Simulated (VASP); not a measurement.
# CaBi3 (Pm-3m) in VASP: notebook

Runs on CaBi3. Level: PBEsol. Tasks: single point, relaxation of cell and atoms.

Program: VASP 6.6.1. These are calculated values, not measurements. Logs are shortened: lines on timing, memory, paths and dates and some standing lists are left out, and cuts for length are marked.

## (1) The cell of the first run

Symmetry: Pm-3m, No. 221, cubic system. Conventional cell: a = 4.911 Å, b = 4.911 Å, c = 4.911 Å, α = 90.00°, β = 90.00°, γ = 90.00°. Within 4.6 Å of Ca (site symmetry m-3m) lie 12 Bi at 3.47 Å. Within 4.6 Å of Bi (site symmetry 4/mmm) lie 4 Ca at 3.47 Å and 8 Bi at 3.47 Å.

## (2) Single point, PBEsol

INCAR

```
SYSTEM = CaBi3
PREC     = Accurate       ! precision mode
ENCUT    = 500            ! plane-wave cutoff, eV
EDIFF    = 1E-6           ! SCF threshold, eV
ISMEAR   = -1             ! smearing method
SIGMA    = 0.05           ! smearing width, eV
LREAL    = .FALSE.        ! projectors in reciprocal space
LASPH    = .TRUE.         ! aspherical terms in the spheres
NELM     = 120            ! most SCF steps
ALGO     = Normal         ! electronic algorithm
ISIF     = 2              ! what is computed and relaxed
LWAVE    = .FALSE.        ! write WAVECAR
LCHARG   = .FALSE.        ! write CHGCAR
GGA      = PS             ! functional
NBANDS   = 36             ! bands
GGA_COMPAT= .FALSE.
```

KPOINTS

```
Automatic mesh
0
G
  4 4 4
  0 0 0
```

POSCAR

```
CaBi3
1.0
    4.9109550315      0.0000000000      0.0000000000
    0.0000000000      4.9109550315      0.0000000000
    0.0000000000      0.0000000000      4.9109550315
Ca Bi
1 3
Direct
    0.5000000000      0.5000000000      0.5000000000
    0.5000000000      0.0000000000      0.0000000000
    0.0000000000      0.0000000000      0.5000000000
    0.0000000000      0.5000000000      0.0000000000
```

Potentials or basis: VASP PAW PBE potentials, release 64 (Ca_sv, Bi_d).

Started as:

```sh
> cat potpaw_PBE.64/Ca_sv/POTCAR potpaw_PBE.64/Bi_d/POTCAR > POTCAR
> mpirun -np 1 vasp_std > vasp.out
```

OUTCAR:

```text
SYSTEM = CaBi3
   PREC = Accurate
   ENCUT = 500
   EDIFF = 1E-6
   ISMEAR = -1
   LREAL = .FALSE.
   LASPH = .TRUE.
   NELM = 120
   ISIF = 2
   GGA = PS

 ion  position               nearest neighbor table
   1  0.500  0.500  0.500-   2 3.47   3 3.47   4 3.47   2 3.47   4 3.47   2 3.47   3 3.47   2 3.47
                             3 3.47   4 3.47   4 3.47   3 3.47
   2  0.500  0.000  0.000-   1 3.47   3 3.47   4 3.47   1 3.47   3 3.47   1 3.47   4 3.47   1 3.47
                             3 3.47   4 3.47   3 3.47   4 3.47
   3  0.000  0.000  0.500-   1 3.47   2 3.47   4 3.47   2 3.47   4 3.47   1 3.47   4 3.47   4 3.47
                             1 3.47   2 3.47   2 3.47   1 3.47
   4  0.000  0.500  0.000-   1 3.47   2 3.47   3 3.47   1 3.47   3 3.47   2 3.47   3 3.47   3 3.47
                             1 3.47   2 3.47   1 3.47   2 3.47

  LATTYP: Found a simple cubic cell.
 ALAT       =     4.9109550315

  Lattice vectors:

 A1 = (   4.9109550315,   0.0000000000,   0.0000000000)
 A2 = (   0.0000000000,   4.9109550315,   0.0000000000)
 A3 = (   0.0000000000,   0.0000000000,   4.9109550315)

Analysis of symmetry for initial positions (statically):
=====================================================================
 Subroutine PRICEL returns:
 Original cell was already a primitive cell.

 Routine SETGRP: Setting up the symmetry group for a
 simple cubic supercell.

 Subroutine GETGRP returns: Found 48 space group operations
 (whereof 48 operations were pure point group operations)
 out of a pool of 48 trial point group operations.

The static configuration has the point symmetry O_h .

Analysis of symmetry for dynamics (positions and initial velocities):
=====================================================================
 Subroutine PRICEL returns:
 Original cell was already a primitive cell.

 Routine SETGRP: Setting up the symmetry group for a
 simple cubic supercell.

 Subroutine GETGRP returns: Found 48 space group operations
 (whereof 48 operations were pure point group operations)
 out of a pool of 48 trial point group operations.

The dynamic configuration has the point symmetry O_h .

 Subroutine INISYM returns: Found 48 space group operations
 (whereof 48 operations are pure point group operations),
 and found     1 'primitive' translations

----------------------------------------------------------------------------------------

                                     Primitive cell

  volume of cell :     118.4399

  direct lattice vectors                    reciprocal lattice vectors
     4.910955032  0.000000000  0.000000000     0.203626381  0.000000000  0.000000000
     0.000000000  4.910955032  0.000000000     0.000000000  0.203626381  0.000000000
     0.000000000  0.000000000  4.910955032     0.000000000  0.000000000  0.203626381

  length of vectors
     4.910955032  4.910955032  4.910955032     0.203626381  0.203626381  0.203626381

  position of ions in fractional coordinates (direct lattice)
     0.500000000  0.500000000  0.500000000
     0.500000000  0.000000000  0.000000000
     0.000000000  0.000000000  0.500000000
     0.000000000  0.500000000  0.000000000

  ion indices of the primitive-cell ions
   primitive index   ion index
                 1           1
                 2           2
                 3           3
                 4           4

----------------------------------------------------------------------------------------

 KPOINTS: Automatic mesh

Automatic generation of k-mesh.
 Grid dimensions read from file:
 generate k-points for:    4    4    4

 Generating k-lattice:

  Cartesian coordinates                     Fractional coordinates (reciprocal lattice)
     0.050906595  0.000000000  0.000000000     0.250000000  0.000000000  0.000000000
     0.000000000  0.050906595  0.000000000     0.000000000  0.250000000  0.000000000
     0.000000000  0.000000000  0.050906595     0.000000000  0.000000000  0.250000000

  Length of vectors
     0.050906595  0.050906595  0.050906595

  Shift w.r.t. Gamma in fractional coordinates (k-lattice)
     0.000000000  0.000000000  0.000000000

 Subroutine IBZKPT returns following result:
 ===========================================

 Found     10 irreducible k-points:

 Following reciprocal coordinates:
            Coordinates               Weight
  0.000000  0.000000  0.000000      1.000000
  0.250000  0.000000  0.000000      6.000000
  0.500000  0.000000  0.000000      3.000000
  0.250000  0.250000  0.000000     12.000000
  0.500000  0.250000  0.000000     12.000000
  0.500000  0.500000  0.000000      3.000000
  0.250000  0.250000  0.250000      8.000000
  0.500000  0.250000  0.250000     12.000000
  0.500000  0.500000  0.250000      6.000000
  0.500000  0.500000  0.500000      1.000000
   k-points           NKPTS =     10   k-points in BZ     NKDIM =     10   number of bands    NBANDS=     36
   number of dos      NEDOS =    301   number of ions     NIONS =      4
   total plane-waves  NPLWV =  46656
   dimension x,y,z NGX =    36 NGY =   36 NGZ =   36
   dimension x,y,z NGXF=    72 NGYF=   72 NGZF=   72
   ions per type =               1   3
   NGX,Y,Z   is equivalent  to a cutoff of  12.19, 12.19, 12.19 a.u.
   NGXF,Y,Z  is equivalent  to a cutoff of  24.37, 24.37, 24.37 a.u.
 SYSTEM =  CaBi3
   PREC   = accura    normal or accurate (medium, high low for compatibility)
   ISTART =      0    job   : 0-new  1-cont  2-samecut
   ICHARG =      2    charge: 1-file 2-atom 10-const
   ISPIN  =      1    spin polarized calculation?
   LNONCOLLINEAR =      F non collinear calculations
   LSORBIT =      F    spin-orbit coupling
   LASPH  =      T    aspherical Exc in radial PAW
   ENCUT  =  500.0 eV  36.75 Ry    6.06 a.u.   8.95  8.95  8.95*2*pi/ulx,y,z
   NELM   =    120;   NELMIN=  2; NELMDL= -5     # of ELM steps
   EDIFF  = 0.1E-05   stopping-criterion for ELM
   LREAL  =      F    real-space projection
   EDIFFG = 0.1E-04   stopping-criterion for IOM
   NSW    =      0    number of steps for IOM
   IBRION =     -1    ionic relax: 0-MD 1-quasi-New 2-CG
   NFREE  =      0    steps in history (QN), initial steepest desc. (CG)
   ISIF   =      2    stress and relaxation
   ISYM   =      2    0-nonsym 1-usesym 2-fastsym
   POTIM  = 0.5000    time-step for ionic-motion
   TEBEG  =    0.0;   TEEND  =   0.0 temperature during run
   PSTRESS=    0.0 pullay stress
   NELECT =      55.0000    total number of electrons
   NUPDOWN=      -1.0000    fix difference up-down
   EMIN   =  10.00;   EMAX   =-10.00  energy-range for DOS
   EFERMI =   0.00;   METHOD = LEGACY
   ISMEAR =    -1;   SIGMA  =   0.05  broadening in eV -4-tet -1-fermi 0-gaus
   EFERMI_NEDOS =   21; number of points for ismear=-14 and -15
   IALGO  =     38    algorithm
   IMIX   =      4    mixing-type and parameters
     AMIX     =   0.40;   BMIX     =  1.00
     AMIX_MAG =   1.60;   BMIX_MAG =  1.00
  volume/ion in A,a.u.               =      29.61       199.82
  Fermi-wavevector in a.u.,A,eV,Ry     =   1.267739  2.395679 21.866761  1.607162
  Thomas-Fermi vector in A             =   2.400871
   LORBIT       =      0    0 simple, 1 ext, 2 COOP (PROOUT), +10 PAW based schemes
   GGA     = PS    functional components
   LHFCALC =     F    Hartree Fock is set to
   AEXX    =    0.0000 exact exchange contribution
   IVDW    =     0    specifies the selected vdW correction
   LEPSILON=     F    determine dielectric tensor
   LRPA    =     F    only Hartree local field effects (RPA)
 non-spin polarized calculation
  energy-cutoff  :      500.00
  volume of cell :      118.44
 maximum number of plane-waves:      3024
 NGX is ok and might be reduce to    36
   NGX = 17   NGY = 17   NGZ = 17

 number of electron      54.9999981 magnetization

 Free energy of the ion-electron system (eV)
  ---------------------------------------------------
  ext. energy  EPLUGINS =         0.00000000
  ---------------------------------------------------
  free energy    TOTEN  =       -16.91750023 eV

  energy without entropy =      -16.90669676  energy(sigma->0) =      -16.91209849

 E-fermi :   7.0912     XC(G=0): -10.2333

 val. band max:        6.7432176702   @ k =   0.2500   0.0000   0.0000
 cond. band min:       7.1459532279   @ k =   0.2500   0.2500   0.0000
 fundamental gap:      0.4027355577
 Fermi energy:         7.0912062176

 k-point     1 :       0.0000    0.0000    0.0000
  band No.  band energies     occupation
      1     -34.2527      2.00000
      2     -15.7000      2.00000
      3     -15.7000      2.00000
      4     -15.7000      2.00000
      5     -15.6981      2.00000
      6     -15.5687      2.00000
[... 28 lines left out ...]
     35       9.9462      0.00000
     36       9.9462      0.00000

 k-point     2 :       0.2500    0.0000    0.0000
  band No.  band energies     occupation
      1     -34.2526      2.00000
      2     -15.6967      2.00000
      3     -15.6884      2.00000
      4     -15.6690      2.00000
      5     -15.6690      2.00000
      6     -15.5793      2.00000
[... 28 lines left out ...]
     35      10.6997      0.00000
     36      10.7001      0.00000

 k-point     3 :       0.5000    0.0000    0.0000
  band No.  band energies     occupation
      1     -34.2525      2.00000
      2     -15.6932      2.00000
      3     -15.6779      2.00000
      4     -15.6190      2.00000
      5     -15.6190      2.00000
      6     -15.5953      2.00000
[... 28 lines left out ...]
     35      12.0394      0.00000
     36      12.0531      0.00000

 k-point     4 :       0.2500    0.2500    0.0000
  band No.  band energies     occupation
      1     -34.2525      2.00000
      2     -15.6779      2.00000
      3     -15.6747      2.00000
      4     -15.6553      2.00000
      5     -15.6527      2.00000
      6     -15.5971      2.00000
[... 28 lines left out ...]
     35      10.7827      0.00000
     36      11.0748      0.00000

 k-point     5 :       0.5000    0.2500    0.0000
  band No.  band energies     occupation
      1     -34.2524      2.00000
      2     -15.6617      2.00000
      3     -15.6587      2.00000
      4     -15.6361      2.00000
      5     -15.6196      2.00000
      6     -15.6025      2.00000
[... 28 lines left out ...]
     35      11.5265      0.00000
     36      11.8861      0.00000

 k-point     6 :       0.5000    0.5000    0.0000
  band No.  band energies     occupation
      1     -34.2522      2.00000
      2     -15.6539      2.00000
      3     -15.6382      2.00000
      4     -15.6382      2.00000
      5     -15.6047      2.00000
      6     -15.5980      2.00000
[... 28 lines left out ...]
     35      11.8617      0.00000
     36      11.8617      0.00000

 k-point     7 :       0.2500    0.2500    0.2500
  band No.  band energies     occupation
      1     -34.2524      2.00000
      2     -15.6757      2.00000
      3     -15.6604      2.00000
      4     -15.6451      2.00000
      5     -15.6451      2.00000
      6     -15.5881      2.00000
[... 28 lines left out ...]
     35      11.2259      0.00000
     36      12.0996      0.00000

 k-point     8 :       0.5000    0.2500    0.2500
  band No.  band energies     occupation
      1     -34.2523      2.00000
      2     -15.6619      2.00000
      3     -15.6338      2.00000
      4     -15.6301      2.00000
      5     -15.6272      2.00000
      6     -15.6104      2.00000
[... 28 lines left out ...]
     35      11.1996      0.00000
     36      11.7919      0.00000

 k-point     9 :       0.5000    0.5000    0.2500
  band No.  band energies     occupation
      1     -34.2522      2.00000
      2     -15.6417      2.00000
      3     -15.6417      2.00000
      4     -15.6354      2.00000
      5     -15.6242      2.00000
      6     -15.6040      2.00000
[... 28 lines left out ...]
     35      11.5884      0.00000
     36      11.5884      0.00000

 k-point    10 :       0.5000    0.5000    0.5000
  band No.  band energies     occupation
      1     -34.2521      2.00000
      2     -15.6496      2.00000
      3     -15.6496      2.00000
      4     -15.6496      2.00000
      5     -15.6122      2.00000
      6     -15.6122      2.00000
[... 28 lines left out ...]
     35      10.9768      0.00000
     36      10.9768      0.00000

------------------------ aborting loop because EDIFF is reached ----------------------------------------

  FORCE on cell =-STRESS in cart. coord.  units (eV):
  Direction    XX          YY          ZZ          XY          YZ          ZX
  --------------------------------------------------------------------------------------
  -------------------------------------------------------------------------------------
  Total       -0.0349426     -0.0349426     -0.0349426     -0.0000000     -0.0000000     -0.0000000
  in kB       -0.4726804     -0.4726804     -0.4726804     -0.0000000     -0.0000000     -0.0000000
  external PRESSURE =      -0.4726804 kB  Pullay stress =       0.0000000 kB

 VOLUME and BASIS-vectors are now :
 -----------------------------------------------------------------------------
  energy-cutoff  :      500.00
  volume of cell :      118.44
      direct lattice vectors                 reciprocal lattice vectors
     4.910955032  0.000000000  0.000000000     0.203626381  0.000000000  0.000000000
     0.000000000  4.910955032  0.000000000     0.000000000  0.203626381  0.000000000
     0.000000000  0.000000000  4.910955032     0.000000000  0.000000000  0.203626381

 POSITION                                       TOTAL-FORCE (eV/Angst)
 -----------------------------------------------------------------------------------
      2.45548      2.45548      2.45548         0.000000      0.000000      0.000000
      2.45548      0.00000      0.00000         0.000000      0.000000      0.000000
      0.00000      0.00000      2.45548         0.000000      0.000000      0.000000
      0.00000      2.45548      0.00000         0.000000      0.000000      0.000000
 -----------------------------------------------------------------------------------
    total drift:                                0.000000      0.000000     -0.000000

  FREE ENERGIE OF THE ION-ELECTRON SYSTEM (eV)
  ---------------------------------------------------
  free  energy   TOTEN  =       -16.9175002281 eV

  energy  without entropy=      -16.9066967588  energy(sigma->0) =      -16.91209849
```

It took 30 s on 1 thread of Intel Xeon (Emerald Rapids), shared host; peak memory 0.21 GiB.

What came out:

| Quantity | Value |
| --- | --- |
| Free energy | -16.9175 eV |
| Pressure | 0.0 GPa |
| Band gap on the k mesh | zero (an odd number of electrons rules out a gap without spin polarisation) |

Caveat: the PAW data sets were made with another functional, which shifts forces and pressure a little; spin-orbit coupling is left out, which moves the levels of the heavy elements.

## (3) Relaxation of cell and atoms, PBEsol

This run uses another cell than the first one, of 30.73 Å³/atom.

INCAR

```
SYSTEM = CaBi3
PREC = Accurate ; ENCUT = 500
EDIFF = 1E-7 ; ISMEAR = -1
SIGMA = 0.05 ; LREAL = .FALSE.
LASPH = .TRUE. ; NELM = 120
ALGO = Normal ; ISIF = 3
LWAVE = .FALSE. ; LCHARG = .FALSE.
GGA = PS ; IBRION = 2
NSW = 80 ; EDIFFG = -0.02
GGA_COMPAT = .FALSE. ; NELMIN = 4
```

KPOINTS is that of step 2.

POSCAR

```
CaBi3
1.0
    4.9720590000      0.0000000000      0.0000000000
    0.0000000000      4.9720590000      0.0000000000
    0.0000000000      0.0000000000      4.9720590000
Ca Bi
1 3
Direct
    0.5000000000      0.5000000000      0.5000000000
    0.5000000000      0.0000000000      0.0000000000
    0.0000000000      0.0000000000      0.5000000000
    0.0000000000      0.5000000000      0.0000000000
```

Potentials or basis: VASP PAW PBE potentials, release 64 (Ca_sv, Bi_d).

Started as:

```sh
> cat potpaw_PBE.64/Ca_sv/POTCAR potpaw_PBE.64/Bi_d/POTCAR > POTCAR
> mpirun -np 1 vasp_std > vasp.out
```

Run time: 88 s. Hardware: 1 thread of Intel Xeon 8481C, shared host; peak memory 0.23 GiB.

It converged, with:

- Free energy: -16.9198 eV
- Relaxed volume: 29.57 Å³/atom
- Relaxed cell: a = 4.909 Å, b = 4.909 Å, c = 4.909 Å, α = 90.00°, β = 90.00°, γ = 90.00°
- Space group after relaxing (to 0.1 Å): Pm-3m (No. 221)
- Energy gained by relaxing: 7.0 meV/atom
- Ionic steps: 3
- Pressure after relaxing: 0.0 GPa
- Band gap on the k mesh: zero (an odd number of electrons rules out a gap without spin polarisation)

The path:
| step | energy change (eV) | largest force (eV/Å) | pressure (GPa) | volume (Å³) |
| --- | --- | --- | --- | --- |
| 1 | 0.0000 | 0.0000 | -1.86 | 122.92 |
| 2 | -0.0241 | 0.0000 | 0.75 | 116.66 |
| 3 | -0.0278 | 0.0000 | 0.00 | 118.28 |

Final structure:
```cif
data_structure
_symmetry_space_group_name_H-M 'P 1'
_symmetry_Int_Tables_number 1
_cell_length_a 4.9088
_cell_length_b 4.9088
_cell_length_c 4.9088
_cell_angle_alpha 90.000
_cell_angle_beta 90.000
_cell_angle_gamma 90.000
_cell_volume 118.28
loop_
_atom_site_label
_atom_site_type_symbol
_atom_site_fract_x
_atom_site_fract_y
_atom_site_fract_z
_atom_site_occupancy
Ca1 Ca 0.50000 0.50000 0.50000 1
Bi1 Bi 0.50000 0.00000 0.00000 1
Bi2 Bi 0.00000 0.00000 0.50000 1
Bi3 Bi 0.00000 0.50000 0.00000 1
```

Levels at points of the mesh, in eV from the Fermi level:
| k point | band 24 | band 25 | band 26 | band 27 | band 28 | band 29 | band 30 | band 31 |
| --- | --- | --- | --- | --- | --- | --- | --- | --- |
| (0.00, 0.00, 0.00) | -3.75 | -3.75 | 0.62 | 0.62 | 0.62 | 1.04 | 1.97 | 1.97 |
| (0.50, 0.00, 0.00) | -2.99 | -2.04 | -1.65 | -1.19 | -1.19 | -0.54 | 1.85 | 1.85 |
| (0.50, 0.50, 0.00) | -2.71 | -1.50 | -1.50 | -1.15 | -1.15 | -1.00 | 2.29 | 2.42 |
| (0.50, 0.50, 0.50) | -4.18 | -4.18 | -4.18 | 0.76 | 3.27 | 3.27 | 3.27 | 3.30 |

Caveat: the PAW data sets were made with another functional, which shifts forces and pressure a little; spin-orbit coupling is left out, which moves the levels of the heavy elements.

The gap in the log of VASP goes by the Fermi energy; the results here count the filled bands.